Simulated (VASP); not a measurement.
# GdNi: structure and properties in VASP, part 2 of 14

Wanted: the relaxed cell of GdNi and its properties. The start is a cell from a database of measured crystal structures.

VASP 6.6.1, plane waves and PAW; the level of theory is named at each step.

So far: Set-up; Magnetic order: ferromagnetic.

### 2. Magnetic order: ferromagnetic (continued)

Level of this step: PBEsol, DFT+U (Gd f 7 eV, Ni d 3 eV), spin-polarised from a ferromagnetic start; plane waves and PAW (Gd, Ni) (VASP).

Parts of OUTCAR (step 2):

```text
ion  position               nearest neighbor table
   1  0.860  0.140  0.250-   3 2.90   3 2.90   4 2.92   4 2.92   4 2.92   4 2.92   3 2.99
   2  0.140  0.860  0.750-   4 2.90   4 2.90   3 2.92   3 2.92   3 2.92   3 2.92   4 2.99
   3  0.572  0.428  0.250-   4 2.58   4 2.58   1 2.90   1 2.90   2 2.92   2 2.92   2 2.92   2 2.92
                             1 2.99
   4  0.428  0.572  0.750-   3 2.58   3 2.58   2 2.90   2 2.90   1 2.92   1 2.92   1 2.92   1 2.92
                             2 2.99

  LATTYP: Found a base centered orthorhombic cell.
 ALAT       =     3.7780000000
 B/A-ratio  =     2.7435150873
 C/A-ratio  =     1.1172578084

 Subroutine GETGRP returns: Found  8 space group operations
 (whereof  4 operations were pure point group operations)

The static configuration has the point symmetry C_2h.
 The point group associated with its full space group is D_2h.

 Found     39 irreducible k-points:

   k-points           NKPTS =     39   k-points in BZ     NKDIM =     39   number of bands    NBANDS=     46

   dimension x,y,z NGX =    40 NGY =   40 NGZ =   30
   dimension x,y,z NGXF=    80 NGYF=   80 NGZF=   60

   ENCUT  =  450.0 eV  33.07 Ry    5.75 a.u.   9.54  9.54  7.30*2*pi/ulx,y,z

   NELECT =      56.0000    total number of electrons

 k-points in reciprocal lattice and weights: Automatic mesh
   0.00000000  0.00000000  0.00000000       0.006
   0.16666667 -0.00000000  0.00000000       0.022
   0.33333333 -0.00000000  0.00000000       0.022
   0.50000000 -0.00000000  0.00000000       0.011
   0.16666667  0.16666667  0.00000000       0.011
   0.33333333  0.16666667  0.00000000       0.022
   0.50000000  0.16666667  0.00000000       0.022
  -0.33333333  0.16666667  0.00000000       0.022
  -0.16666667  0.16666667  0.00000000       0.011
[...]
-0.33333333  0.33333333  0.40000000       0.022
   0.50000000  0.50000000  0.40000000       0.011

atom =   1  type =  1  l = 3

 onsite density matrix

spin component  1

  0.9906  0.0000  0.0002 -0.0000 -0.0000 -0.0000  0.0000
  0.0000  0.9906 -0.0000  0.0000 -0.0000 -0.0000 -0.0000
  0.0002 -0.0000  0.9905 -0.0000  0.0000  0.0000  0.0000
 -0.0000  0.0000 -0.0000  0.9909 -0.0000 -0.0002  0.0000
 -0.0000 -0.0000  0.0000 -0.0000  0.9904 -0.0000 -0.0000
 -0.0000 -0.0000  0.0000 -0.0002 -0.0000  0.9908  0.0000
  0.0000 -0.0000  0.0000  0.0000 -0.0000  0.0000  0.9906

spin component  2

  0.0022  0.0000  0.0005 -0.0000 -0.0000 -0.0000  0.0000
  0.0000  0.0025  0.0000  0.0000  0.0000 -0.0000 -0.0000
  0.0005  0.0000  0.0020 -0.0000  0.0000  0.0000 -0.0000
 -0.0000  0.0000 -0.0000  0.0021  0.0000 -0.0003  0.0000
 -0.0000  0.0000  0.0000  0.0000  0.0027  0.0000  0.0006
 -0.0000 -0.0000  0.0000 -0.0003  0.0000  0.0029  0.0000
  0.0000 -0.0000 -0.0000  0.0000  0.0006  0.0000  0.0025

 occupancies and eigenvectors

  o =  0.0015  v =  0.0000  0.0000  0.0000  0.0000  0.0000  0.0000  0.0000  0.6175  0.0000 -0.7866  0.0000  0.0000  0.0000 -0.0000      0.0000  0.0000  0.0000  0.0000  0.0000  0.0000  0.0000  0.0000  0.0000  0.0000  0.0000  0.0000  0.0000  0.0000
  o =  0.0019  v =  0.0000  0.0000  0.0000  0.0000  0.0000  0.0000  0.0000 -0.0000  0.0000 -0.0000 -0.9391 -0.0000 -0.3437  0.0000      0.0000  0.0000  0.0000  0.0000  0.0000  0.0000  0.0000  0.0000  0.0000  0.0000  0.0000  0.0000  0.0000  0.0000
  o =  0.0021  v =  0.0000  0.0000  0.0000  0.0000  0.0000  0.0000  0.0000  0.0000  0.0000 -0.0000  0.0000 -0.6424  0.0000  0.7664      0.0000  0.0000  0.0000  0.0000  0.0000  0.0000  0.0000  0.0000  0.0000  0.0000  0.0000  0.0000  0.0000  0.0000
  o =  0.0025  v =  0.0000  0.0000  0.0000  0.0000  0.0000  0.0000  0.0000  0.0000 -1.0000  0.0000 -0.0000 -0.0000  0.0000 -0.0000      0.0000  0.0000  0.0000  0.0000  0.0000  0.0000  0.0000  0.0000  0.0000  0.0000  0.0000  0.0000  0.0000  0.0000
  o =  0.0027  v =  0.0000  0.0000  0.0000  0.0000  0.0000  0.0000  0.0000  0.7866  0.0000  0.6175 -0.0000  0.0000  0.0000  0.0000      0.0000  0.0000  0.0000  0.0000  0.0000  0.0000  0.0000  0.0000  0.0000  0.0000  0.0000  0.0000  0.0000  0.0000
  o =  0.0030  v =  0.0000  0.0000  0.0000  0.0000  0.0000  0.0000  0.0000  0.0000 -0.0000 -0.0000  0.3437 -0.0000 -0.9391 -0.0000      0.0000  0.0000  0.0000  0.0000  0.0000  0.0000  0.0000  0.0000  0.0000  0.0000  0.0000  0.0000  0.0000  0.0000
  o =  0.0032  v =  0.0000  0.0000  0.0000  0.0000  0.0000  0.0000  0.0000  0.0000  0.0000  0.0000 -0.0000 -0.7664  0.0000 -0.6424      0.0000  0.0000  0.0000  0.0000  0.0000  0.0000  0.0000  0.0000  0.0000  0.0000  0.0000  0.0000  0.0000  0.0000
  o =  0.9904  v = -0.5973  0.0000  0.8020 -0.0000 -0.0000 -0.0000  0.0000  0.0000  0.0000  0.0000  0.0000  0.0000  0.0000  0.0000      0.0000  0.0000  0.0000  0.0000  0.0000  0.0000  0.0000  0.0000  0.0000  0.0000  0.0000  0.0000  0.0000  0.0000
  o =  0.9904  v =  0.0000 -0.0000  0.0000 -0.0000  0.9513 -0.0000  0.3084  0.0000  0.0000  0.0000  0.0000  0.0000  0.0000  0.0000      0.0000  0.0000  0.0000  0.0000  0.0000  0.0000  0.0000  0.0000  0.0000  0.0000  0.0000  0.0000  0.0000  0.0000
  o =  0.9906  v =  0.0000 -0.0000 -0.0000  0.0000 -0.3084  0.0000  0.9513  0.0000  0.0000  0.0000  0.0000  0.0000  0.0000  0.0000      0.0000  0.0000  0.0000  0.0000  0.0000  0.0000  0.0000  0.0000  0.0000  0.0000  0.0000  0.0000  0.0000  0.0000
  o =  0.9906  v =  0.0000 -0.0000  0.0000  0.5772  0.0000  0.8166 -0.0000  0.0000  0.0000  0.0000  0.0000  0.0000  0.0000  0.0000      0.0000  0.0000  0.0000  0.0000  0.0000  0.0000  0.0000  0.0000  0.0000  0.0000  0.0000  0.0000  0.0000  0.0000
  o =  0.9906  v =  0.0000 -1.0000  0.0000 -0.0000 -0.0000 -0.0000 -0.0000  0.0000  0.0000  0.0000  0.0000  0.0000  0.0000  0.0000      0.0000  0.0000  0.0000  0.0000  0.0000  0.0000  0.0000  0.0000  0.0000  0.0000  0.0000  0.0000  0.0000  0.0000
  o =  0.9907  v = -0.8020 -0.0000 -0.5973  0.0000  0.0000  0.0000 -0.0000  0.0000  0.0000  0.0000  0.0000  0.0000  0.0000  0.0000      0.0000  0.0000  0.0000  0.0000  0.0000  0.0000  0.0000  0.0000  0.0000  0.0000  0.0000  0.0000  0.0000  0.0000
  o =  0.9911  v =  0.0000 -0.0000  0.0000 -0.8166  0.0000  0.5772  0.0000  0.0000  0.0000  0.0000  0.0000  0.0000  0.0000  0.0000      0.0000  0.0000  0.0000  0.0000  0.0000  0.0000  0.0000  0.0000  0.0000  0.0000  0.0000  0.0000  0.0000  0.0000

atom =   2  type =  1  l = 3

 onsite density matrix

spin component  1

  0.9906  0.0000  0.0002  0.0000 -0.0000 -0.0000  0.0000
  0.0000  0.9906 -0.0000  0.0000 -0.0000 -0.0000 -0.0000
  0.0002 -0.0000  0.9905 -0.0000  0.0000  0.0000  0.0000
  0.0000  0.0000 -0.0000  0.9909 -0.0000 -0.0002  0.0000
 -0.0000 -0.0000  0.0000 -0.0000  0.9904 -0.0000 -0.0000
 -0.0000 -0.0000  0.0000 -0.0002 -0.0000  0.9908  0.0000
[...]
o =  0.8806  v =  0.0000  0.0000  0.0000  0.0000  0.0000  0.0000 -0.0000 -0.6990 -0.0000 -0.7151      0.0000  0.0000  0.0000  0.0000  0.0000  0.0000  0.0000  0.0000  0.0000  0.0000
  o =  0.8912  v =  0.0000  0.0000  0.0000  0.0000  0.0000  0.0000  0.0000 -0.0000  1.0000  0.0000      0.0000  0.0000  0.0000  0.0000  0.0000  0.0000  0.0000  0.0000  0.0000  0.0000

atom =   4  type =  2  l = 2

 onsite density matrix

spin component  1

  0.8624 -0.0000 -0.0000  0.0000 -0.0000
 -0.0000  0.7979  0.0000  0.0000 -0.0000
 -0.0000  0.0000  0.8499  0.0000  0.0182
  0.0000  0.0000  0.0000  0.8716 -0.0000
 -0.0000 -0.0000  0.0182 -0.0000  0.8408

spin component  2

  0.8769 -0.0000 -0.0000 -0.0000  0.0000
 -0.0000  0.8428  0.0000  0.0000  0.0000
 -0.0000  0.0000  0.8615  0.0000  0.0187
 -0.0000  0.0000  0.0000  0.8912 -0.0000
  0.0000  0.0000  0.0187 -0.0000  0.8624

 occupancies and eigenvectors

  o =  0.7979  v =  0.0000 -1.0000 -0.0000 -0.0000 -0.0000  0.0000  0.0000  0.0000  0.0000  0.0000      0.0000  0.0000  0.0000  0.0000  0.0000  0.0000  0.0000  0.0000  0.0000  0.0000
  o =  0.8266  v =  0.0000  0.0000  0.6154 -0.0000 -0.7882  0.0000  0.0000  0.0000  0.0000  0.0000      0.0000  0.0000  0.0000  0.0000  0.0000  0.0000  0.0000  0.0000  0.0000  0.0000
  o =  0.8428  v =  0.0000  0.0000  0.0000  0.0000  0.0000  0.0000 -1.0000 -0.0000 -0.0000  0.0000      0.0000  0.0000  0.0000  0.0000  0.0000  0.0000  0.0000  0.0000  0.0000  0.0000
  o =  0.8433  v =  0.0000  0.0000  0.0000  0.0000  0.0000  0.0000  0.0000 -0.7151  0.0000  0.6990      0.0000  0.0000  0.0000  0.0000  0.0000  0.0000  0.0000  0.0000  0.0000  0.0000
  o =  0.8624  v =  1.0000  0.0000  0.0000  0.0000  0.0000  0.0000  0.0000  0.0000  0.0000  0.0000      0.0000  0.0000  0.0000  0.0000  0.0000  0.0000  0.0000  0.0000  0.0000  0.0000
  o =  0.8641  v =  0.0000  0.0000 -0.7882  0.0000 -0.6154  0.0000  0.0000  0.0000  0.0000  0.0000      0.0000  0.0000  0.0000  0.0000  0.0000  0.0000  0.0000  0.0000  0.0000  0.0000
  o =  0.8716  v =  0.0000 -0.0000  0.0000  1.0000  0.0000  0.0000  0.0000  0.0000  0.0000  0.0000      0.0000  0.0000  0.0000  0.0000  0.0000  0.0000  0.0000  0.0000  0.0000  0.0000
  o =  0.8769  v =  0.0000  0.0000  0.0000  0.0000  0.0000  1.0000  0.0000  0.0000  0.0000  0.0000      0.0000  0.0000  0.0000  0.0000  0.0000  0.0000  0.0000  0.0000  0.0000  0.0000
  o =  0.8806  v =  0.0000  0.0000  0.0000  0.0000  0.0000  0.0000  0.0000  0.6990 -0.0000  0.7151      0.0000  0.0000  0.0000  0.0000  0.0000  0.0000  0.0000  0.0000  0.0000  0.0000
  o =  0.8912  v =  0.0000  0.0000  0.0000  0.0000  0.0000  0.0000 -0.0000  0.0000  1.0000  0.0000      0.0000  0.0000  0.0000  0.0000  0.0000  0.0000  0.0000  0.0000  0.0000  0.0000

 average (electrostatic) potential at core
       1 -40.8820       2 -40.8820       3 -85.2549       4 -85.2549

 E-fermi :   4.6860

 spin component 1
 k-point     1 :       0.0000    0.0000    0.0000
  band No.  band energies     occupation
    ...
     30       2.9973      1.00000
     31       3.1302      1.00000
     32       3.1349      1.00000
     33       3.2902      1.00000
     34       3.5508      1.00000
     35       5.3343     -0.00002
     36       5.5352     -0.00000
     37       5.5378     -0.00000
     38       6.3555     -0.00000
     39       6.6636     -0.00000
    ...

 k-point     2 :       0.1667   -0.0000    0.0000
  band No.  band energies     occupation
    ...
     31       3.0343      1.00000
     32       3.1547      1.00000
     33       3.3601      1.00000
     34       3.4835      1.00000
     35       4.5564      0.94033
     36       5.0344     -0.01675
     37       5.7270     -0.00000
     38       6.3463     -0.00000
     39       6.3576     -0.00000
     40       7.0981     -0.00000
    ...

 k-point     3 :       0.3333   -0.0000    0.0000
  band No.  band energies     occupation
    ...
     32       3.2445      1.00000
     33       3.3599      1.00000
     34       3.4949      1.00000
     35       4.0659      1.00005
     36       4.6275      0.73626
     37       4.8613     -0.00713
     38       6.0815     -0.00000
     39       6.1910     -0.00000
     40       7.3058     -0.00000
     41       7.3940     -0.00000
    ...

 k-point     4 :       0.5000   -0.0000    0.0000
  band No.  band energies     occupation
    ...
     32       3.3080      1.00000
     33       3.3113      1.00000
     34       3.4782      1.00000
     35       4.0278      1.00002
     36       4.2685      1.00596
     37       5.0614     -0.01166
     38       5.1609     -0.00199
     39       6.0978     -0.00000
     40       6.9437     -0.00000
     41       7.9214     -0.00000
    ...

 k-point     5 :       0.1667    0.1667    0.0000
  band No.  band energies     occupation
    ...
     32       3.1470      1.00000
     33       3.3564      1.00000
     34       3.6059      1.00000
     35       3.6529      1.00000
     36       4.5331      0.98043
     37       5.0253     -0.01871
     38       6.3229     -0.00000
     39       6.4632     -0.00000
     40       6.7384     -0.00000
     41       7.6916     -0.00000
    ...

 k-point     6 :       0.3333    0.1667    0.0000
  band No.  band energies     occupation
    ...
     33       3.3659      1.00000
     34       3.4633      1.00000
     35       3.9878      1.00000
     36       4.2283      1.00283
     37       4.4204      1.03403
     38       5.7908     -0.00000
     39       6.3625     -0.00000
     40       7.3246     -0.00000
     41       7.3826     -0.00000
     42       8.3904     -0.00000
    ...

  Total       -2.2602488     -2.4781982     -2.7293547      0.0000000      0.0000000      0.0000000
  in kB      -43.8177651    -48.0429873    -52.9119716      0.0000000      0.0000000      0.0000000
  external PRESSURE =     -48.2575747 kB  Pullay stress =       0.0000000 kB

  energy-cutoff  :      450.00
  volume of cell :       82.65
      direct lattice vectors                 reciprocal lattice vectors
     1.889000000 -5.182500000  0.000000000     0.264690312 -0.096478534  0.000000000
     1.889000000  5.182500000  0.000000000     0.264690312  0.096478534  0.000000000
     0.000000000  0.000000000  4.221000000     0.000000000  0.000000000  0.236910685

 POSITION                                       TOTAL-FORCE (eV/Angst)
 -----------------------------------------------------------------------------------
      1.88900     -3.73140      1.05525         0.000000     -0.273240     -0.000000
      1.88900      3.73140      3.16575         0.000000      0.273240     -0.000000
      1.88900     -0.74628      1.05525         0.000000      0.110363      0.000000
      1.88900      0.74628      3.16575         0.000000     -0.110363      0.000000
 -----------------------------------------------------------------------------------
    total drift:                                0.000000     -0.000000      0.000000

  FREE ENERGIE OF THE ION-ELECTRON SYSTEM (eV)
  ---------------------------------------------------
  free  energy   TOTEN  =       -33.1774609768 eV

  energy  without entropy=      -33.1809713560  energy(sigma->0) =      -33.17863110

 total charge
# of ion       s       p       d       f       tot
--------------------------------------------------
    1        2.066   5.578   0.573   6.945  15.162
    2        2.066   5.578   0.573   6.945  15.162
    3        0.558   0.278   8.530   0.000   9.366
    4        0.558   0.278   8.530   0.000   9.366
--------------------------------------------------
tot          5.247  11.712  18.205  13.890  49.055

 magnetization (x)
# of ion       s       p       d       f       tot
--------------------------------------------------
    1        0.006  -0.058   0.154   6.912   7.014
    2        0.006  -0.058   0.154   6.912   7.014
    3       -0.004   0.046  -0.113   0.000  -0.071
    4       -0.004   0.046  -0.113   0.000  -0.071
--------------------------------------------------
tot          0.004  -0.024   0.082  13.825  13.886

[... 6 further parts left out ...]
```

The k-mesh is coarse for a metal. A U on the itinerant d states of such a compound is hard to justify; it moves the bands at the Fermi level and favours large moments. The PAW data sets were made with PBE, which is usual practice but a small mismatch for other functionals. At this level the cell is under a tension of 4.8 GPa, so at these settings it is away from equilibrium.

This step gave:

- SCF cycles: 22
- electrons: 56
- bands: 46
- irreducible k-points: 39
- symmetry operations: 8
- free energy (TOTEN): -33.18 eV
- energy at zero smearing: -33.18 eV
- Fermi energy: 4.686 eV
- pressure: -4.826 GPa
- moment of the cell, from the last line of the log: 14.86 μB
- metallic: yes

Spin moment in the PAW sphere by atom:

| atom | spin moment in the PAW sphere (μB) |
| --- | --- |
| Gd1 | 7.01 |
| Gd2 | 7.01 |
| Ni3 | -0.07 |
| Ni4 | -0.07 |

Force by atom:

| atom | x (eV/Å) | y (eV/Å) | z (eV/Å) | size |
| --- | --- | --- | --- | --- |
| Gd1 | 0.000 | -0.273 | 0.000 | 0.273 |
| Gd2 | 0.000 | 0.273 | 0.000 | 0.273 |
| Ni3 | 0.000 | 0.110 | 0.000 | 0.110 |
| Ni4 | 0.000 | -0.110 | 0.000 | 0.110 |

The run ends ferromagnetic with a largest moment of 7.01 μB, and the mesh shows no gap.

Measured cost of this study's runs, whether or not they are used above (VASP, GdNi, cutoff 450 eV), all on 8 MPI ranks of Intel Xeon 6975P-C (Granite Rapids), shared host:

| run | level | atoms | k-mesh | runs | wall time |
| --- | --- | --- | --- | --- | --- |
| SCF | PBEsol+U, spin-polarised | 4 | 6×6×5 | 3 | 53 s to 2.2 min each |
| SCF | PBEsol+U, spin-polarised | 8 | 6×6×3 | 1 | 8 min |
| SCF | PBEsol+U, spin-polarised | 8 | 6×6×6 | 1 | 10 min |
| SCF | PBEsol+U, spin-polarised | 8 | 6×6×5 | 1 | 6 min |
| cell relaxation | PBEsol+U, spin-polarised | 4 | 6×6×5 | 2 | 2.3 to 11 min each |
| SCF and bands | PBEsol+U, spin-polarised | 4 | 6×6×5 | 1 | 3.2 min |
| SCF and DOS | PBEsol+U, spin-polarised | 4 | 8×8×7 | 1 | 2.3 min |
| SCF and bands | PBEsol+U, spin-orbit | 4 | 5×5×4 | 1 | 23 min |
| SCF and field gradients | PBEsol+U, spin-polarised | 4 | 6×6×5 | 1 | 46 s |
| SCF and optical response | PBEsol+U, spin-polarised | 4 | 8×8×7 | 1 | 2.4 min |

(Part 2 of 14 ends here.)

[Lines on the potential files, build, host, timing and source positions are cut from VASP's logs without a mark.]

[Logs are printed without paths, hosts, clocks, repeated set-up lines and the standing remarks that a program may print on its own settings, such as how far it seeks lower states.]

[Hosts, paths, dates, database ids (printed as entryN), source tags and the programs' standing remarks are cut or masked in the printed files.]

[A measured line is paired with the nearest computed mode of its activity, which favours agreement.]

[In band tables of VASP the shares of atoms and orbitals are scaled to a sum of 1 inside the atoms' spheres.]
